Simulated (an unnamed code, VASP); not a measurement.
**HfN in two plane-wave programs**

Wanted: the spread between two codes on one cell, functional and k mesh. The cell is taken from a series of runs on this material, whose earlier steps may have relaxed, scaled, displaced or heated it; both programs get it as it stands.

Calculated with the unnamed code; plane waves, with VASP 6.6.1 beside it; PBEsol.

## 1. Set-up

Symmetry: I4/mmm, No. 139, tetragonal system. Conventional cell: a = 3.151 Å, b = 3.151 Å, c = 4.517 Å, α = 90.00°, β = 90.00°, γ = 90.00°. Nearest to N lie 6 Hf at 2.23 to 2.26 Å. Hf has 6 N at 2.23 to 2.26 Å nearest. Farther neighbours and most contacts between anions are not listed.

## 2. VASP: zone-centre phonons, PBEsol

Second derivatives magnify differences that forces hide, and they need a tight electronic threshold.

Lines of VASP's logs that name or quote its potential files are left out.

Contents of INCAR:

```
SYSTEM = HfN
PREC = Accurate
ENCUT = 600
EDIFF = 1E-08
NELM = 120
ISMEAR = 1
SIGMA = 0.2
LREAL = .FALSE.
ALGO = Normal
GGA = PS
NBANDS = 13
LASPH = .TRUE.
LORBIT = 11
LWAVE = .FALSE.
LCHARG = .FALSE.
ISIF = 2
IBRION = 8
GGA_COMPAT = .FALSE.
KPAR = 2
```

Contents of POSCAR:

```
HfN
1.0
    0.0000000000      2.2283063501      2.2583114813
    2.2283063501      0.0000000000      2.2583114813
    2.2283063501      2.2283063501      0.0000000000
N Hf
1 1
Direct
    0.5000000000      0.5000000000      0.5000000000
    0.0000000000      0.0000000000      0.0000000000
```

Contents of KPOINTS:

```
Automatic mesh
0
Gamma
16 16 16
0 0 0
```

Potentials, in the order of the species: N and Hf_pv (PBE family, release 64).

On the command line:

```bash
> mpirun -np 2 vasp_std
```

Numbers of over 12 decimals in the logs are rounded to 6 here.

Output:

```text
[banner, memory and clock lines left out]
running    2 mpi-ranks, on    1 nodes
 distrk:  each k-point on    1 cores,    2 groups
 distr:  one band on    1 cores,    1 groups

 POSCAR found type information on POSCAR N Hf
 POSCAR found :  2 types and       2 ions
|                                                                             |
|               ----> ADVICE to this user running VASP <----                  |
|                                                                             |
|     You enforced a specific xc type in the INCAR file but a different       |
|     [... a line on the potential file left out ...]
|     I HOPE YOU KNOW WHAT YOU ARE DOING!                                     |
|                                                                             |

 LDA part: xc-table for (Slater+PW92), standard interpolation
 POSCAR, INCAR and KPOINTS ok, starting setup
 FFT: planning ... GRIDC
 FFT: planning ... GRID_SOFT
 FFT: planning ... GRID
 WAVECAR not read
 entering main loop
       N       E                     dE             d eps       ncg     rms          rms(c)
DAV:   1     0.433197026819E+02    0.43320E+02   -0.86832E+03  9090   0.122E+03
DAV:   2    -0.233258536647E+02   -0.66646E+02   -0.62249E+02 11951   0.269E+02
DAV:   3    -0.257060238033E+02   -0.23802E+01   -0.23622E+01 11176   0.428E+01
DAV:   4    -0.257175763887E+02   -0.11553E-01   -0.11546E-01  9997   0.336E+00
DAV:   5    -0.257176633082E+02   -0.86920E-04   -0.86917E-04 11018   0.255E-01    0.531E+01
DAV:   6    -0.230868440309E+02    0.26308E+01   -0.81961E+00 10833   0.234E+01    0.434E+01
DAV:   7    -0.230171927238E+02    0.69651E-01   -0.50693E-01 10014   0.639E+00    0.263E+01
DAV:   8    -0.229963853266E+02    0.20807E-01   -0.98636E-02 10984   0.285E+00    0.570E+00
DAV:   9    -0.229903578309E+02    0.60275E-02   -0.23551E-02 10742   0.122E+00    0.207E+00
DAV:  10    -0.229900074279E+02    0.35040E-03   -0.21938E-03 11020   0.435E-01    0.415E-01
DAV:  11    -0.229899600246E+02    0.47403E-04   -0.15091E-04 10555   0.127E-01    0.562E-02
DAV:  12    -0.229899593542E+02    0.67045E-06   -0.11032E-05 11332   0.294E-02    0.107E-02
DAV:  13    -0.229899590538E+02    0.30037E-06   -0.27133E-07 11021   0.531E-03    0.887E-03
DAV:  14    -0.229899590046E+02    0.49187E-07   -0.24267E-08 10890   0.145E-03    0.629E-03
DAV:  15    -0.229899590256E+02   -0.20965E-07   -0.11673E-08  5775   0.109E-03    0.624E-04
DAV:  16    -0.229899590294E+02   -0.38467E-08   -0.19397E-09  4642   0.528E-04
   1 F= -.22989959E+02 E0= -.22989956E+02  d E =-.100587E-04
 Linear response reoptimize wavefunctions to high precision
DAV:   1    -0.229899590286E+02    0.82673E-09   -0.13783E-10  5527   0.124E-04
DAV:   2    -0.229899590286E+02   -0.95497E-11   -0.17428E-11  4612   0.492E-05
 Linear response DOF=           4
 Linear response progress:
  Degree of freedom:   1/  4
       N       E                     dE             d eps       ncg     rms          rms(c)
RMM:   1    -0.233105110208E+00   -0.23311E+00    0.16127E-01 35729   0.299E+00
RMM:   2    -0.230332945360E+00    0.27722E-02   -0.36783E-03 25435   0.465E-01    0.658E-01
RMM:   3    -0.231240902361E+00   -0.90796E-03   -0.53116E-04 23052   0.147E-01    0.366E-01
RMM:   4    -0.232714862799E+00   -0.14740E-02   -0.41110E-04 22938   0.131E-01    0.485E-02
RMM:   5    -0.232667107414E+00    0.47755E-04   -0.13987E-05 27320   0.295E-02    0.189E-02
RMM:   6    -0.232628633343E+00    0.38474E-04   -0.77927E-07 27215   0.578E-03    0.125E-02
RMM:   7    -0.232619222596E+00    0.94107E-05   -0.80903E-08 27393   0.195E-03    0.567E-03
RMM:   8    -0.232618327189E+00    0.89541E-06   -0.60218E-09 29397   0.419E-04    0.141E-03
RMM:   9    -0.232619639375E+00   -0.13122E-05    0.17462E-10 28555   0.149E-04    0.766E-05
RMM:  10    -0.232619565677E+00    0.73698E-07    0.92162E-09 29678   0.246E-05    0.770E-05
RMM:  11    -0.232619498514E+00    0.67164E-07    0.18594E-10 29128   0.669E-06    0.731E-06
RMM:  12    -0.232619503135E+00   -0.46212E-08   -0.79556E-09 24028   0.188E-06    0.435E-06
 first order change of Fermi-energy   0.15081E-03
 force on displaced ion       1 direction 1 : -13.618   0.000   0.000
 Linear response progress:
  Degree of freedom:   2/  4
       N       E                     dE             d eps       ncg     rms          rms(c)
RMM:   1    -0.231642364277E+00   -0.23164E+00    0.16233E-01 19921   0.296E+00
RMM:   2    -0.229471699659E+00    0.21707E-02   -0.34109E-03 14314   0.451E-01    0.574E-01
RMM:   3    -0.230360667366E+00   -0.88897E-03   -0.51058E-04 12893   0.144E-01    0.319E-01
RMM:   4    -0.231779573949E+00   -0.14189E-02   -0.39705E-04 12793   0.129E-01    0.458E-02
RMM:   5    -0.231734636709E+00    0.44937E-04   -0.13584E-05 15283   0.288E-02    0.174E-02
RMM:   6    -0.231699140988E+00    0.35496E-04   -0.69756E-07 15140   0.542E-03    0.115E-02
RMM:   7    -0.231690335740E+00    0.88052E-05   -0.72640E-08 15324   0.178E-03    0.547E-03
RMM:   8    -0.231689933419E+00    0.40232E-06   -0.36864E-09 16301   0.438E-04    0.103E-03
RMM:   9    -0.231691123956E+00   -0.11905E-05    0.38574E-10 15893   0.134E-04    0.128E-04
RMM:  10    -0.231691048338E+00    0.75618E-07    0.32710E-09 16744   0.233E-05    0.679E-05
RMM:  11    -0.231690992081E+00    0.56257E-07   -0.55288E-09 16128   0.595E-06    0.795E-06
RMM:  12    -0.231690996205E+00   -0.41246E-08   -0.66886E-09 13330   0.195E-06    0.603E-06
 first order change of Fermi-energy   0.23498E-03
 force on displaced ion       1 direction 3 :   0.000   0.000 -11.586
 Linear response progress:
  Degree of freedom:   3/  4
       N       E                     dE             d eps       ncg     rms          rms(c)
RMM:   1    -0.208358335400E+00   -0.20836E+00    0.35152E+00 18614   0.115E+01
RMM:   2    -0.204840876974E+00    0.35175E-02   -0.26719E-02 24691   0.123E+00    0.647E-01
RMM:   3    -0.204240112666E+00    0.60076E-03   -0.67311E-04 29982   0.141E-01    0.352E-01
RMM:   4    -0.203676972553E+00    0.56314E-03   -0.81907E-05 32482   0.634E-02    0.145E-01
RMM:   5    -0.203402894164E+00    0.27408E-03   -0.13665E-05 34117   0.264E-02    0.154E-02
RMM:   6    -0.203417286645E+00   -0.14392E-04   -0.28000E-06 32178   0.109E-02    0.112E-02
RMM:   7    -0.203416225368E+00    0.10613E-05    0.40705E-06 35156   0.229E-03    0.838E-03
RMM:   8    -0.203415161830E+00    0.10635E-05   -0.32981E-06 35366   0.715E-04    0.164E-03
RMM:   9    -0.203414778021E+00    0.38381E-06   -0.36589E-06 36279   0.274E-04    0.283E-04
RMM:  10    -0.203414839046E+00   -0.61026E-07   -0.22676E-06 36522   0.929E-05    0.125E-05
RMM:  11    -0.203414854684E+00   -0.15638E-07   -0.10583E-06 35938   0.387E-05    0.154E-05
RMM:  12    -0.203414858480E+00   -0.37962E-08   -0.58606E-07 32660   0.190E-05    0.204E-05
RMM:  13    -0.203414859551E+00   -0.10713E-08   -0.28634E-07 26640   0.967E-06    0.189E-05
RMM:  14    -0.203414862907E+00   -0.33551E-08   -0.16113E-07 25073   0.576E-06    0.131E-06
RMM:  15    -0.203414863698E+00   -0.79187E-09   -0.87591E-08 22432   0.348E-06    0.269E-07
 first order change of Fermi-energy  -0.10909E-03
 force on displaced ion       2 direction 1 : -13.617   0.000   0.000
 Linear response progress:
  Degree of freedom:   4/  4
       N       E                     dE             d eps       ncg     rms          rms(c)
RMM:   1    -0.209041225386E+00   -0.20904E+00    0.34386E+00 10604   0.114E+01
RMM:   2    -0.206071895945E+00    0.29693E-02   -0.26149E-02 13901   0.121E+00    0.574E-01
RMM:   3    -0.205544513610E+00    0.52738E-03   -0.63929E-04 16667   0.135E-01    0.307E-01
RMM:   4    -0.205045574562E+00    0.49894E-03   -0.64932E-05 18088   0.560E-02    0.135E-01
RMM:   5    -0.204766356069E+00    0.27922E-03   -0.12073E-05 18831   0.256E-02    0.132E-02
RMM:   6    -0.204777331862E+00   -0.10976E-04   -0.24581E-06 18120   0.942E-03    0.928E-03
RMM:   7    -0.204776566077E+00    0.76579E-06    0.41953E-06 19456   0.203E-03    0.706E-03
RMM:   8    -0.204774869716E+00    0.16964E-05    0.20209E-06 19573   0.662E-04    0.100E-03
RMM:   9    -0.204774431782E+00    0.43793E-06   -0.44981E-07 20109   0.243E-04    0.185E-04
RMM:  10    -0.204774438896E+00   -0.71145E-08   -0.45785E-07 20309   0.836E-05    0.270E-05
RMM:  11    -0.204774439659E+00   -0.76271E-09   -0.13412E-07 20125   0.359E-05    0.465E-06
RMM:  12    -0.204774431846E+00    0.78134E-08   -0.15302E-07 18762   0.175E-05    0.398E-06
RMM:  13    -0.204774429688E+00    0.21576E-08   -0.61467E-08 14891   0.885E-06    0.159E-05
 first order change of Fermi-energy  -0.13100E-03
 force on displaced ion       2 direction 3 :   0.000   0.000 -11.585
 Linear response finished
```

Hardware: 2 MPI ranks of Intel Xeon Platinum 8488C (Sapphire Rapids), shared host.

From OUTCAR (step 2):

```text
ion  position               nearest neighbor table
   1  0.500  0.500  0.500-   2 2.23   2 2.23   2 2.23   2 2.23   2 2.26   2 2.26
   2  0.000  0.000  0.000-   1 2.23   1 2.23   1 2.23   1 2.23   1 2.26   1 2.26

  LATTYP: Found a body centered tetragonal cell.
 ALAT       =     3.1513010614
 C/A-ratio  =     1.4332565739

 Subroutine GETGRP returns: Found 16 space group operations
 (whereof 16 operations were pure point group operations)

The static configuration has the point symmetry D_4h.

 Found    349 irreducible k-points:

   k-points           NKPTS =    349   k-points in BZ     NKDIM =    349   number of bands    NBANDS=     13

   dimension x,y,z NGX =    28 NGY =   28 NGZ =   28
   dimension x,y,z NGXF=    56 NGYF=   56 NGZF=   56

   ENCUT  =  600.0 eV  44.10 Ry    6.64 a.u.   6.34  6.34  6.29*2*pi/ulx,y,z

   NELECT =      15.0000    total number of electrons

 k-points in reciprocal lattice and weights: Automatic mesh
   0.00000000  0.00000000  0.00000000       0.000
   0.06250000 -0.00000000  0.00000000       0.002
   0.12500000 -0.00000000  0.00000000       0.002
   0.18750000  0.00000000  0.00000000       0.002
   0.25000000 -0.00000000  0.00000000       0.002
   0.31250000  0.00000000  0.00000000       0.002
   0.37500000  0.00000000  0.00000000       0.002
   0.43750000  0.00000000  0.00000000       0.002
   0.50000000 -0.00000000  0.00000000       0.001
[...]
-0.31250000  0.18750000  0.50000000       0.001
  -0.25000000  0.25000000  0.50000000       0.000

 average (electrostatic) potential at core
       1 -61.4358       2 -34.0929

  Total        0.7342387      0.7342387     -0.3247267      0.0000000      0.0000000      0.0000000
  in kB       52.4546750     52.4546750    -23.1987678      0.0000000      0.0000000      0.0000000
  external PRESSURE =      27.2368607 kB  Pullay stress =       0.0000000 kB

  energy-cutoff  :      600.00
  volume of cell :       22.43
      direct lattice vectors                 reciprocal lattice vectors
     0.000000000  2.228306350  2.258311481    -0.224385664  0.224385664  0.221404356
     2.228306350  0.000000000  2.258311481     0.224385664 -0.224385664  0.221404356
     2.228306350  2.228306350  0.000000000     0.224385664  0.224385664 -0.221404356

 POSITION                                       TOTAL-FORCE (eV/Angst)
 -----------------------------------------------------------------------------------
      2.22831      2.22831      2.25831         0.000000      0.000000      0.000000
      0.00000      0.00000      0.00000        -0.000000     -0.000000     -0.000000
 -----------------------------------------------------------------------------------
    total drift:                                0.000000      0.000000      0.000000

 Eigenvectors and eigenvalues of the dynamical matrix
 ----------------------------------------------------

   1 f  =   16.011333 THz   100.602169 2PiTHz  534.080565 cm-1    66.217521 meV
             X         Y         Z           dx          dy          dz
      2.228306  2.228306  2.258311     0.000000    0.962948    0.000000
      0.000000  0.000000  0.000000     0.000000   -0.269688    0.000000

   2 f  =   16.011333 THz   100.602169 2PiTHz  534.080565 cm-1    66.217521 meV
             X         Y         Z           dx          dy          dz
      2.228306  2.228306  2.258311     0.962948    0.000000    0.000000
      0.000000  0.000000  0.000000    -0.269688    0.000000    0.000000

   3 f  =   14.768673 THz    92.794311 2PiTHz  492.629912 cm-1    61.078297 meV
             X         Y         Z           dx          dy          dz
      2.228306  2.228306  2.258311     0.000000    0.000000    0.962948
      0.000000  0.000000  0.000000     0.000000    0.000000   -0.269686

   4 f/i=    0.000127 THz     0.000795 2PiTHz    0.004222 cm-1     0.000524 meV
             X         Y         Z           dx          dy          dz
      2.228306  2.228306  2.258311    -0.269688    0.000000    0.000000
      0.000000  0.000000  0.000000    -0.962948    0.000000    0.000000

   5 f/i=    0.000127 THz     0.000795 2PiTHz    0.004222 cm-1     0.000524 meV
             X         Y         Z           dx          dy          dz
      2.228306  2.228306  2.258311     0.000000   -0.269688    0.000000
      0.000000  0.000000  0.000000     0.000000   -0.962948    0.000000

   6 f/i=    0.000144 THz     0.000907 2PiTHz    0.004815 cm-1     0.000597 meV
             X         Y         Z           dx          dy          dz
      2.228306  2.228306  2.258311     0.000000    0.000000   -0.269686
      0.000000  0.000000  0.000000     0.000000    0.000000   -0.962948

 ELASTIC MODULI CONTR FROM IONIC RELAXATION (kBar)
 Direction    XX          YY          ZZ          XY          YZ          ZX
 --------------------------------------------------------------------------------
 XX           0.0000      0.0000      0.0000      0.0000      0.0000      0.0000
 YY           0.0000      0.0000      0.0000      0.0000      0.0000      0.0000
 ZZ           0.0000      0.0000      0.0000      0.0000      0.0000      0.0000
 XY           0.0000      0.0000      0.0000      0.0000      0.0000      0.0000
 YZ           0.0000      0.0000      0.0000      0.0000      0.0000      0.0000
 ZX           0.0000      0.0000      0.0000      0.0000      0.0000      0.0000
 --------------------------------------------------------------------------------
```

(Part 1 of 2 ends here.)

[Lines on the potential files, build, host, timing and source positions are cut from VASP's logs without a mark.]

[Logs are printed without paths, hosts, clocks, repeated set-up lines and the standing remarks that a program may print on its own settings, such as how far it seeks lower states.]

[Hosts, paths, dates, database ids (printed as entryN), source tags and the programs' standing remarks are cut or masked in the printed files.]

[VASP runs that did not converge can be left out without a line of their own.]
